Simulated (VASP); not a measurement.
# TaTlO3 (P4mm) in VASP: notebook

Runs on TaTlO3. Level: PBEsol. Tasks: single point.

Program: VASP 6.6.1. These are calculated values, not measurements. Logs are shortened: lines on timing, memory, paths and dates and some standing lists are left out, and cuts for length are marked.

## 1. The cell of the first run

The structure is tetragonal, space group P4mm (No. 99). The conventional cell has a = 4.083 Å, b = 4.083 Å, c = 4.083 Å, α = 90.00°, β = 90.00°, γ = 90.00°. Within 2.7 Å of Ta (site symmetry 4mm) lie 6 O at 2.04 Å. Within 3.7 Å of Tl (site symmetry 4mm) lie 12 O at 2.75 to 3.03 Å and 8 Ta at 3.42 to 3.65 Å. O (site symmetry 2mm) has 2 Ta at 2.04 Å and 2 Tl at 2.75 Å and 8 O at 2.89 Å within 2.9 Å. O (site symmetry 4mm) has 2 Ta at 2.04 Å within 2.7 Å.

## 2. Single point, PBEsol (all Tl atoms moved -0.200 Å, as atom 2 along Cartesian [1 0 0])

INCAR reads:

```
PREC     = Accurate       # precision mode
ENCUT    = 520            # plane-wave cutoff, eV
EDIFF    = 1E-6           # SCF threshold, eV
ISMEAR   = 0              # smearing method
SIGMA    = 0.05           # smearing width, eV
LREAL    = F              # projectors in reciprocal space
LASPH    = T              # aspherical terms in the spheres
NELM     = 100            # most SCF steps
ALGO     = Normal         # electronic algorithm
ISIF     = 2              # what is computed and relaxed
LWAVE    = F              # write WAVECAR
LCHARG   = F              # write CHGCAR
GGA      = PS             # functional
NBANDS   = 29             # bands
```

KPOINTS reads:

```
Automatic mesh
0
Gamma
  8 8 8
```

POSCAR reads:

```
TaTlO3
1.0
    4.0828480000      0.0000000000      0.0000000000
    0.0000000000      4.0828480000      0.0000000000
    0.0000000000      0.0000000000      4.0828480000
Ta Tl O
1 1 3
Direct
    0.5000000000      0.5000000000      0.5000000000
   -0.0489854141      0.0000000000      0.0000000000
    0.5000000000      0.5000000000      0.0000000000
    0.5000000000      0.0000000000      0.5000000000
    0.0000000000      0.5000000000      0.5000000000
```

Potentials or basis: VASP PAW PBE potentials, release 64 (Ta_pv, Tl_d, O).

Launch:

```console
> cat potpaw_PBE.64/Ta_pv/POTCAR potpaw_PBE.64/Tl_d/POTCAR potpaw_PBE.64/O/POTCAR > POTCAR
> mpirun -np 1 vasp_std > vasp.out
```

OUTCAR:

```text
PREC = Accurate
   ENCUT = 520
   EDIFF = 1E-6
   ISMEAR = 0
   LREAL = F
   LASPH = T
   NELM = 100
   ISIF = 2
   GGA = PS

 ion  position               nearest neighbor table
   1  0.500  0.500  0.500-   3 2.04   4 2.04   5 2.04   3 2.04   4 2.04   5 2.04   2 3.42   2 3.42
                             2 3.42   2 3.42   2 3.65   2 3.65   2 3.65   2 3.65
   2  0.951  0.000  0.000-   3 2.75   4 2.75   4 2.75   3 2.75   5 2.89   5 2.89   5 2.89   5 2.89
                             3 3.03   4 3.03   4 3.03   3 3.03   1 3.42   1 3.42   1 3.42   1 3.42
   3  0.500  0.500  0.000-   1 2.04   1 2.04   2 2.75   2 2.75   2 3.03   2 3.03
   4  0.500  0.000  0.500-   1 2.04   1 2.04   2 2.75   2 2.75   2 3.03   2 3.03
   5  0.000  0.500  0.500-   1 2.04   1 2.04   2 2.89   2 2.89   2 2.89   2 2.89

  LATTYP: Found a simple cubic cell.
 ALAT       =     4.0828480000

  Lattice vectors:

 A1 = (   4.0828480000,   0.0000000000,   0.0000000000)
 A2 = (   0.0000000000,   4.0828480000,   0.0000000000)
 A3 = (   0.0000000000,   0.0000000000,   4.0828480000)

Analysis of symmetry for initial positions (statically):
=====================================================================
 Subroutine PRICEL returns:
 Original cell was already a primitive cell.

 Routine SETGRP: Setting up the symmetry group for a
 simple cubic supercell.

 Subroutine GETGRP returns: Found  8 space group operations
 (whereof  8 operations were pure point group operations)
 out of a pool of 48 trial point group operations.

The static configuration has the point symmetry C_4v.

Analysis of symmetry for dynamics (positions and initial velocities):
=====================================================================
 Subroutine PRICEL returns:
 Original cell was already a primitive cell.

 Routine SETGRP: Setting up the symmetry group for a
 simple cubic supercell.

 Subroutine GETGRP returns: Found  8 space group operations
 (whereof  8 operations were pure point group operations)
 out of a pool of 48 trial point group operations.

The dynamic configuration has the point symmetry C_4v.

 Subroutine INISYM returns: Found  8 space group operations
 (whereof  8 operations are pure point group operations),
 and found     1 'primitive' translations

----------------------------------------------------------------------------------------

                                     Primitive cell

  volume of cell :      68.0596

  direct lattice vectors                    reciprocal lattice vectors
     4.082848000  0.000000000  0.000000000     0.244927071  0.000000000  0.000000000
[... 96 lines left out ...]
   IBRION =     -1    ionic relax: 0-MD 1-quasi-New 2-CG
   NFREE  =      0    steps in history (QN), initial steepest desc. (CG)
   ISIF   =      2    stress and relaxation
   ISYM   =      2    0-nonsym 1-usesym 2-fastsym
   POTIM  = 0.5000    time-step for ionic-motion
   TEBEG  =    0.0;   TEEND  =   0.0 temperature during run
   PSTRESS=    0.0 pullay stress
   NELECT =      42.0000    total number of electrons
   NUPDOWN=      -1.0000    fix difference up-down
   EMIN   =  10.00;   EMAX   =-10.00  energy-range for DOS
   EFERMI =   0.00;   METHOD = LEGACY
   ISMEAR =     0;   SIGMA  =   0.05  broadening in eV -4-tet -1-fermi 0-gaus
   EFERMI_NEDOS =   21; number of points for ismear=-14 and -15
   IALGO  =     38    algorithm
   IMIX   =      4    mixing-type and parameters
     AMIX     =   0.40;   BMIX     =  1.00
     AMIX_MAG =   1.60;   BMIX_MAG =  1.00
  volume/ion in A,a.u.               =      13.61        91.86
  Fermi-wavevector in a.u.,A,eV,Ry     =   1.393782  2.633865 26.431046  1.942627
  Thomas-Fermi vector in A             =   2.517394
   LORBIT       =      0    0 simple, 1 ext, 2 COOP (PROOUT), +10 PAW based schemes
   GGA     = PS    functional components
   LHFCALC =     F    Hartree Fock is set to
   AEXX    =    0.0000 exact exchange contribution
   IVDW    =     0    specifies the selected vdW correction
   LEPSILON=     F    determine dielectric tensor
   LRPA    =     F    only Hartree local field effects (RPA)
 non-spin polarized calculation
 Gauss-broadening in eV      SIGMA  =   0.05
  energy-cutoff  :      520.00
  volume of cell :       68.06
 maximum number of plane-waves:      1856
   NGX = 15   NGY = 15   NGZ = 15

 number of electron      41.9999977 magnetization

 Free energy of the ion-electron system (eV)
  ---------------------------------------------------
  ext. energy  EPLUGINS =         0.00000000
  ---------------------------------------------------
  free energy    TOTEN  =       -41.75634698 eV

  energy without entropy =      -41.75634698  energy(sigma->0) =      -41.75634698

 E-fermi :   5.0441     XC(G=0): -11.5073

 val. band max:        4.8064206385   @ k =   0.0000   0.5000   0.0000
 cond. band min:       5.3906171300   @ k =   0.5000   0.0000   0.0000
 fundamental gap:      0.5841964915
 Fermi energy:         5.0440792504

 k-point     1 :       0.0000    0.0000    0.0000
  band No.  band energies     occupation
      1     -30.9980      2.00000
      2     -30.9980      2.00000
      3     -30.9870      2.00000
      4     -14.0838      2.00000
      5     -13.2505      2.00000
      6     -13.2057      2.00000
[... 757 lines left out ...]
     28      11.6058      0.00000
     29      13.0380      0.00000

 [... further k-points ...]

------------------------ aborting loop because EDIFF is reached ----------------------------------------

  FORCE on cell =-STRESS in cart. coord.  units (eV):
  Direction    XX          YY          ZZ          XY          YZ          ZX
  --------------------------------------------------------------------------------------
  -------------------------------------------------------------------------------------
  Total       -2.7472099     -2.4122054     -2.4122054      0.0000000      0.0000000      0.0000000
  in kB      -64.6714795    -56.7852088    -56.7852088      0.0000000      0.0000000      0.0000000
  external PRESSURE =     -59.4139657 kB  Pullay stress =       0.0000000 kB

 VOLUME and BASIS-vectors are now :
 -----------------------------------------------------------------------------
  energy-cutoff  :      520.00
  volume of cell :       68.06
      direct lattice vectors                 reciprocal lattice vectors
     4.082848000  0.000000000  0.000000000     0.244927071  0.000000000  0.000000000
     0.000000000  4.082848000  0.000000000     0.000000000  0.244927071  0.000000000
     0.000000000  0.000000000  4.082848000     0.000000000  0.000000000  0.244927071

 POSITION                                       TOTAL-FORCE (eV/Angst)
 -----------------------------------------------------------------------------------
      2.04142      2.04142      2.04142        -0.446367     -0.000000      0.000000
      3.88285      0.00000      0.00000         0.707339      0.000000     -0.000000
      2.04142      2.04142      0.00000        -0.080042     -0.000000      0.000000
      2.04142      0.00000      2.04142        -0.080042     -0.000000      0.000000
      0.00000      2.04142      2.04142        -0.100888     -0.000000      0.000000
 -----------------------------------------------------------------------------------
    total drift:                               -0.000102      0.000000      0.000001

  FREE ENERGIE OF THE ION-ELECTRON SYSTEM (eV)
  ---------------------------------------------------
  free  energy   TOTEN  =       -41.7563469831 eV

  energy  without entropy=      -41.7563469831  energy(sigma->0) =      -41.75634698
```

Run time: 50 s. Hardware: 1 thread of Intel Xeon 6975P-C (Granite Rapids), shared host; peak memory 0.26 GiB.

What came out:

* Free energy: -41.7563 eV
* Pressure: -5.9 GPa
* Largest force: 0.707 eV/Å
* Band gap on the k mesh: 0.58 eV (least direct gap 0.61 eV)

Forces on the atoms (eV/Å):
```
Ta  -0.446  0.000  0.000
Tl   0.707  0.000  0.000
O   -0.080  0.000  0.000
O   -0.080  0.000  0.000
O   -0.101  0.000  0.000
```

Stress tensor (GPa, compression positive):
```
-6.47  0.00  0.00
 0.00 -5.68  0.00
 0.00  0.00 -5.68
```

Caveat: the cell differs from its parent crystal (all Tl atoms moved -0.200 Å, as atom 2 along Cartesian [1 0 0]); the cell stands under tension; the PAW data sets were made with another functional, which shifts forces and pressure a little; spin-orbit coupling is left out, which moves the levels of the heavy elements. A k mesh can miss the band edges.

## 3. Single point, PBEsol (all Tl atoms moved +0.150 Å, as atom 2 along Cartesian [1 0 0])

INCAR reads:

```
PREC = Accurate
ENCUT = 520
EDIFF = 1E-7
ISMEAR = 0
SIGMA = 0.05
LREAL = False
LASPH = True
NELM = 80
ALGO = Normal
ISIF = 2
LWAVE = False
LCHARG = False
GGA = PS
NBANDS = 29
```

KPOINTS is that of step 2.

Edit POSCAR of step 2 so:

```diff
@@ -9,3 +9,3 @@
     0.5000000000      0.5000000000      0.5000000000
-   -0.0489854141      0.0000000000      0.0000000000
+    0.0367390606      0.0000000000      0.0000000000
     0.5000000000      0.5000000000      0.0000000000
```

Potentials or basis: VASP PAW PBE potentials, release 64 (Ta_pv, Tl_d, O).

Launch:

```console
> cat potpaw_PBE.64/Ta_pv/POTCAR potpaw_PBE.64/Tl_d/POTCAR potpaw_PBE.64/O/POTCAR > POTCAR
> mpirun -np 1 vasp_std > vasp.out
```

Run time: 53 s. Hardware: 1 thread of Intel Xeon 6975P-C (Granite Rapids), shared host; peak memory 0.27 GiB.

Results (log left out):

* Free energy: -41.7870 eV
* Pressure: -6.2 GPa
* Largest force: 0.521 eV/Å
* Band gap on the k mesh: 0.62 eV (least direct gap 0.63 eV)

Forces on the atoms (eV/Å):
```
Ta   0.336  0.000  0.000
Tl  -0.521  0.000  0.000
O    0.054  0.000  0.000
O    0.054  0.000  0.000
O    0.076  0.000  0.000
```

Stress tensor (GPa, compression positive):
```
-6.50  0.00  0.00
 0.00 -6.06  0.00
 0.00  0.00 -6.06
```

Levels at points of the mesh, in eV from the valence-band top:
```tsv
k point	band 18	band 19	band 20	band 21	band 22	band 23	band 24	band 25
(0.00, 0.00, 0.00)	-2.47	-2.30	-2.30	-2.27	0.64	0.64	0.64	4.56
(0.50, 0.00, 0.00)	-2.52	-2.19	-2.19	-0.02	0.62	3.04	3.08	3.08
(0.00, 0.50, 0.00)	-2.53	-2.18	-2.17	0.00	0.63	3.06	3.07	3.09
(0.50, 0.50, 0.00)	-3.56	-3.24	-1.43	-0.87	3.13	3.14	4.39	5.07
(0.00, 0.50, 0.50)	-3.48	-3.21	-1.45	-0.89	3.14	3.14	4.38	5.09
(0.50, 0.50, 0.50)	-3.15	-1.51	-1.47	-1.47	4.29	4.31	4.31	6.70
```

Caveat: the cell differs from its parent crystal (all Tl atoms moved +0.150 Å, as atom 2 along Cartesian [1 0 0]); the cell stands under tension; the PAW data sets were made with another functional, which shifts forces and pressure a little; spin-orbit coupling is left out, which moves the levels of the heavy elements. A k mesh can miss the band edges.

[end of part 1 of 2]
